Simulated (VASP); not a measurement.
# LuCd (Pm-3m) in VASP: notebook

One crystal, LuCd, is run at these levels: r2SCAN; tasks: single point.

All numbers are computed with VASP 6.6.1; they aren't measurements. Logs are shortened: lines on timing, memory, paths and dates and some standing lists are left out, and cuts for length are marked.

## (1) The structure

It takes space group Pm-3m (No. 221, cubic). Conventional cell: a = 3.641 Å, b = 3.641 Å, c = 3.641 Å, α = 90.00°, β = 90.00°, γ = 90.00°. Around Lu (site symmetry m-3m) lie 8 Cd at 3.15 Å. Cd (site symmetry m-3m) is surrounded by 8 Lu at 3.15 Å.

The cell comes from a database or a generator and needn't be the stable form of this composition.

## (2) Single point, r2SCAN

Input file POSCAR:

```
LuCd
1.0
    3.6409900500      0.0000000000      0.0000000000
    0.0000000000      3.6409900500      0.0000000000
    0.0000000000      0.0000000000      3.6409900500
Lu Cd
1 1
Direct
    0.5000000000      0.5000000000      0.5000000000
    0.0000000000      0.0000000000      0.0000000000
```

Input file INCAR.step1:

```
SYSTEM = LuCd
  PREC = Accurate
  ENCUT = 520
  ISMEAR = -1
  SIGMA = 0.08
  LREAL = .False.
  LASPH = .True.
  NELM = 100
  NBANDS = 26
  GGA = PE
  ALGO = Normal
  EDIFF = 1E-4
  LWAVE = .True.
  LCHARG = .False.
```

Input file INCAR.step2:

```
SYSTEM = LuCd
  PREC = Accurate
  ENCUT = 520
  EDIFF = 1E-7
  ISMEAR = -1
  SIGMA = 0.08
  LREAL = .False.
  LASPH = .True.
  NELM = 100
  ALGO = Normal
  ISIF = 2
  LWAVE = .False.
  LCHARG = .True.
  METAGGA = R2SCAN
  LMIXTAU = .True.
  LELF = .True.
  LVHAR = .True.
  NBANDS = 26
  ISTART = 1
```

Input file KPOINTS:

```
regular mesh
0
Gamma
  11 11 11
  0 0 0
```

Potentials or basis: VASP PAW PBE potentials, release 64 (Lu, Cd).

Run with:

```bash
$ cat potpaw_PBE.64/Lu/POTCAR potpaw_PBE.64/Cd/POTCAR > POTCAR
$ cp INCAR.step1 INCAR
$ mpirun -np 1 vasp_std > vasp.out
$ cp INCAR.step2 INCAR
$ mpirun -np 1 vasp_std > vasp.out
```

OUTCAR:

```text
SYSTEM = LuCd
   PREC = Accurate
   ENCUT = 520
   EDIFF = 1E-7
   ISMEAR = -1
   LREAL = .False.
   LASPH = .True.
   NELM = 100
   ISIF = 2
   METAGGA = R2SCAN
   ISTART = 1

 ion  position               nearest neighbor table
   1  0.500  0.500  0.500-   2 3.15   2 3.15   2 3.15   2 3.15   2 3.15   2 3.15   2 3.15   2 3.15

   2  0.000  0.000  0.000-   1 3.15   1 3.15   1 3.15   1 3.15   1 3.15   1 3.15   1 3.15   1 3.15

  LATTYP: Found a simple cubic cell.
 ALAT       =     3.6409900500

  Lattice vectors:

 A1 = (   3.6409900500,   0.0000000000,   0.0000000000)
 A2 = (   0.0000000000,   3.6409900500,   0.0000000000)
 A3 = (   0.0000000000,   0.0000000000,   3.6409900500)

Analysis of symmetry for initial positions (statically):
=====================================================================
 Subroutine PRICEL returns:
 Original cell was already a primitive cell.

 Routine SETGRP: Setting up the symmetry group for a
 simple cubic supercell.

 Subroutine GETGRP returns: Found 48 space group operations
 (whereof 48 operations were pure point group operations)
 out of a pool of 48 trial point group operations.

The static configuration has the point symmetry O_h .

Analysis of symmetry for dynamics (positions and initial velocities):
=====================================================================
 Subroutine PRICEL returns:
 Original cell was already a primitive cell.

 Routine SETGRP: Setting up the symmetry group for a
 simple cubic supercell.

 Subroutine GETGRP returns: Found 48 space group operations
 (whereof 48 operations were pure point group operations)
 out of a pool of 48 trial point group operations.

The dynamic configuration has the point symmetry O_h .

 Subroutine INISYM returns: Found 48 space group operations
 (whereof 48 operations are pure point group operations),
 and found     1 'primitive' translations

----------------------------------------------------------------------------------------

                                     Primitive cell

  volume of cell :      48.2679

  direct lattice vectors                    reciprocal lattice vectors
     3.640990050  0.000000000  0.000000000     0.274650572  0.000000000  0.000000000
     0.000000000  3.640990050  0.000000000     0.000000000  0.274650572  0.000000000
     0.000000000  0.000000000  3.640990050     0.000000000  0.000000000  0.274650572

  length of vectors
     3.640990050  3.640990050  3.640990050     0.274650572  0.274650572  0.274650572

  position of ions in fractional coordinates (direct lattice)
     0.500000000  0.500000000  0.500000000
     0.000000000  0.000000000  0.000000000

  ion indices of the primitive-cell ions
   primitive index   ion index
                 1           1
                 2           2

----------------------------------------------------------------------------------------

 KPOINTS: regular mesh

Automatic generation of k-mesh.
 Grid dimensions read from file:
 generate k-points for:   11   11   11

 Generating k-lattice:

  Cartesian coordinates                     Fractional coordinates (reciprocal lattice)
     0.024968234  0.000000000  0.000000000     0.090909091  0.000000000  0.000000000
     0.000000000  0.024968234  0.000000000     0.000000000  0.090909091  0.000000000
     0.000000000  0.000000000  0.024968234     0.000000000  0.000000000  0.090909091

  Length of vectors
     0.024968234  0.024968234  0.024968234

  Shift w.r.t. Gamma in fractional coordinates (k-lattice)
     0.000000000  0.000000000  0.000000000

 Subroutine IBZKPT returns following result:
 ===========================================

 Found     56 irreducible k-points:

 Following reciprocal coordinates:
            Coordinates               Weight
  0.000000  0.000000  0.000000      1.000000
  0.090909  0.000000  0.000000      6.000000
  0.181818  0.000000  0.000000      6.000000
  0.272727  0.000000  0.000000      6.000000
  0.363636  0.000000  0.000000      6.000000
  0.454545  0.000000  0.000000      6.000000
[... 16 lines left out ...]
  0.181818  0.090909  0.090909     24.000000
  0.272727  0.090909  0.090909     24.000000
 [... further k-points ...]
   k-points           NKPTS =     56   k-points in BZ     NKDIM =     56   number of bands    NBANDS=     26
   number of dos      NEDOS =    301   number of ions     NIONS =      2
   total plane-waves  NPLWV =  21952
   dimension x,y,z NGX =    28 NGY =   28 NGZ =   28
   dimension x,y,z NGXF=    56 NGYF=   56 NGZF=   56
   ions per type =               1   1
   NGX,Y,Z   is equivalent  to a cutoff of  12.78, 12.78, 12.78 a.u.
   NGXF,Y,Z  is equivalent  to a cutoff of  25.57, 25.57, 25.57 a.u.
 SYSTEM =  LuCd
   PREC   = accura    normal or accurate (medium, high low for compatibility)
   ISTART =      1    job   : 0-new  1-cont  2-samecut
   ICHARG =      0    charge: 1-file 2-atom 10-const
   ISPIN  =      1    spin polarized calculation?
   LNONCOLLINEAR =      F non collinear calculations
   LSORBIT =      F    spin-orbit coupling
   LASPH  =      T    aspherical Exc in radial PAW
   ENCUT  =  520.0 eV  38.22 Ry    6.18 a.u.   6.77  6.77  6.77*2*pi/ulx,y,z
   NELM   =    100;   NELMIN=  2; NELMDL=  0     # of ELM steps
   EDIFF  = 0.1E-06   stopping-criterion for ELM
   LREAL  =      F    real-space projection
   EDIFFG = 0.1E-05   stopping-criterion for IOM
   NSW    =      0    number of steps for IOM
   IBRION =     -1    ionic relax: 0-MD 1-quasi-New 2-CG
   NFREE  =      0    steps in history (QN), initial steepest desc. (CG)
   ISIF   =      2    stress and relaxation
   ISYM   =      2    0-nonsym 1-usesym 2-fastsym
   POTIM  = 0.5000    time-step for ionic-motion
   TEBEG  =    0.0;   TEEND  =   0.0 temperature during run
   PSTRESS=    0.0 pullay stress
   NELECT =      37.0000    total number of electrons
   NUPDOWN=      -1.0000    fix difference up-down
   EMIN   =  10.00;   EMAX   =-10.00  energy-range for DOS
   EFERMI =   0.00;   METHOD = LEGACY
   ISMEAR =    -1;   SIGMA  =   0.08  broadening in eV -4-tet -1-fermi 0-gaus
   EFERMI_NEDOS =   21; number of points for ismear=-14 and -15
   IALGO  =     38    algorithm
   IMIX   =      4    mixing-type and parameters
     AMIX     =   0.40;   BMIX     =  1.00
     AMIX_MAG =   1.60;   BMIX_MAG =  1.00
  volume/ion in A,a.u.               =      24.13       162.86
  Fermi-wavevector in a.u.,A,eV,Ry     =   1.498267  2.831314 30.542417  2.244804
  Thomas-Fermi vector in A             =   2.610048
   LORBIT       =      0    0 simple, 1 ext, 2 COOP (PROOUT), +10 PAW based schemes
   METAGGA = R2SCAN    functional components
   LHFCALC =     F    Hartree Fock is set to
   AEXX    =    0.0000 exact exchange contribution
   IVDW    =     0    specifies the selected vdW correction
   LEPSILON=     F    determine dielectric tensor
   LRPA    =     F    only Hartree local field effects (RPA)
 non-spin polarized calculation
  energy-cutoff  :      520.00
  volume of cell :       48.27
 maximum number of plane-waves:      1331
 NGX is ok and might be reduce to    28
   NGX = 13   NGY = 13   NGZ = 13

 number of electron      36.9999999 magnetization

 Free energy of the ion-electron system (eV)
  ---------------------------------------------------
  ext. energy  EPLUGINS =         0.00000000
  ---------------------------------------------------
  free energy    TOTEN  =       -58.85750158 eV

  energy without entropy =      -58.83221448  energy(sigma->0) =      -58.84485803

 E-fermi :   2.8465     XC(G=0): -12.0419

 val. band max:        2.8313870265   @ k =   0.1818   0.1818   0.0909
 cond. band min:       2.8795449847   @ k =   0.1818   0.1818   0.0909
 fundamental gap:      0.0481579582
 Fermi energy:         2.8465050695

 k-point     1 :       0.0000    0.0000    0.0000
  band No.  band energies     occupation
      1     -55.6991      2.00000
      2     -25.6263      2.00000
      3     -25.6263      2.00000
      4     -25.6263      2.00000
      5      -6.4812      2.00000
      6      -6.4812      2.00000
[... 18 lines left out ...]
     25       7.6158      0.00000
     26      11.9948      0.00000

 k-point     2 :       0.0909    0.0000    0.0000
  band No.  band energies     occupation
      1     -55.6987      2.00000
      2     -25.6397      2.00000
      3     -25.6253      2.00000
      4     -25.6253      2.00000
      5      -6.4748      2.00000
      6      -6.4531      2.00000
[... 18 lines left out ...]
     25       8.5917      0.00000
     26      12.5320      0.00000

 k-point     3 :       0.1818    0.0000    0.0000
  band No.  band energies     occupation
      1     -55.6976      2.00000
      2     -25.6754      2.00000
      3     -25.6225      2.00000
      4     -25.6225      2.00000
      5      -6.4579      2.00000
      6      -6.3793      2.00000
[... 18 lines left out ...]
     25       9.7088      0.00000
     26      13.3044      0.00000

 k-point     4 :       0.2727    0.0000    0.0000
  band No.  band energies     occupation
      1     -55.6962      2.00000
      2     -25.7217      2.00000
      3     -25.6190      2.00000
      4     -25.6190      2.00000
      5      -6.4355      2.00000
      6      -6.2853      2.00000
[... 18 lines left out ...]
     25      10.8945      0.00000
     26      12.7325      0.00000
[... 496 lines left out ...]
      1     -55.6979      2.00000
      2     -25.6392      2.00000
      3     -25.6366      2.00000
      4     -25.6366      2.00000
      5      -6.4297      2.00000
      6      -6.4297      2.00000
[... 18 lines left out ...]
     25       8.8191      0.00000
     26      13.7478      0.00000

 k-point    23 :       0.1818    0.0909    0.0909
  band No.  band energies     occupation
      1     -55.6968      2.00000
      2     -25.6729      2.00000
      3     -25.6351      2.00000
      4     -25.6338      2.00000
      5      -6.4149      2.00000
      6      -6.3545      2.00000
[... 18 lines left out ...]
     25       9.7029      0.00000
     26      14.0585      0.00000

 k-point    24 :       0.2727    0.0909    0.0909
  band No.  band energies     occupation
      1     -55.6954      2.00000
      2     -25.7187      2.00000
      3     -25.6310      2.00000
      4     -25.6302      2.00000
      5      -6.3954      2.00000
      6      -6.2590      2.00000
[... 18 lines left out ...]
     25      10.8282      0.00000
     26      13.1972      0.00000

 [... further k-points ...]
[... 5 lines left out ...]
  --------------------------------------------------------------------------------------
  -------------------------------------------------------------------------------------
  Total        0.1680154      0.1680154      0.1680154     -0.0000000     -0.0000000      0.0000000
  in kB        5.5770061      5.5770061      5.5770061     -0.0000000     -0.0000000      0.0000000
  external PRESSURE =       5.5770061 kB  Pullay stress =       0.0000000 kB

 VOLUME and BASIS-vectors are now :
 -----------------------------------------------------------------------------
  energy-cutoff  :      520.00
  volume of cell :       48.27
      direct lattice vectors                 reciprocal lattice vectors
     3.640990050  0.000000000  0.000000000     0.274650572  0.000000000  0.000000000
     0.000000000  3.640990050  0.000000000     0.000000000  0.274650572  0.000000000
     0.000000000  0.000000000  3.640990050     0.000000000  0.000000000  0.274650572

 POSITION                                       TOTAL-FORCE (eV/Angst)
 -----------------------------------------------------------------------------------
      1.82050      1.82050      1.82050         0.000000      0.000000      0.000000
      0.00000      0.00000      0.00000         0.000000      0.000000      0.000000
 -----------------------------------------------------------------------------------
    total drift:                                0.000000      0.000000      0.000000

  FREE ENERGIE OF THE ION-ELECTRON SYSTEM (eV)
  ---------------------------------------------------
  free  energy   TOTEN  =       -58.8575015845 eV

  energy  without entropy=      -58.8322144755  energy(sigma->0) =      -58.84485803
```

Run time: 2.9 min. Hardware: 1 thread of Intel Xeon Platinum 8488C (Sapphire Rapids), shared host; peak memory 0.23 GiB.

Results:

| Property | Result |
| --- | --- |
| Free energy | -58.8575 eV |
| Pressure | 0.6 GPa |
| Band gap on the k mesh | none (metal or under the smearing width) |

Caveat: the PAW data sets were made with another functional, which shifts forces and pressure a little. Spin-orbit coupling is left out, which matters for the levels of Lu.

[end of part 1 of 2]
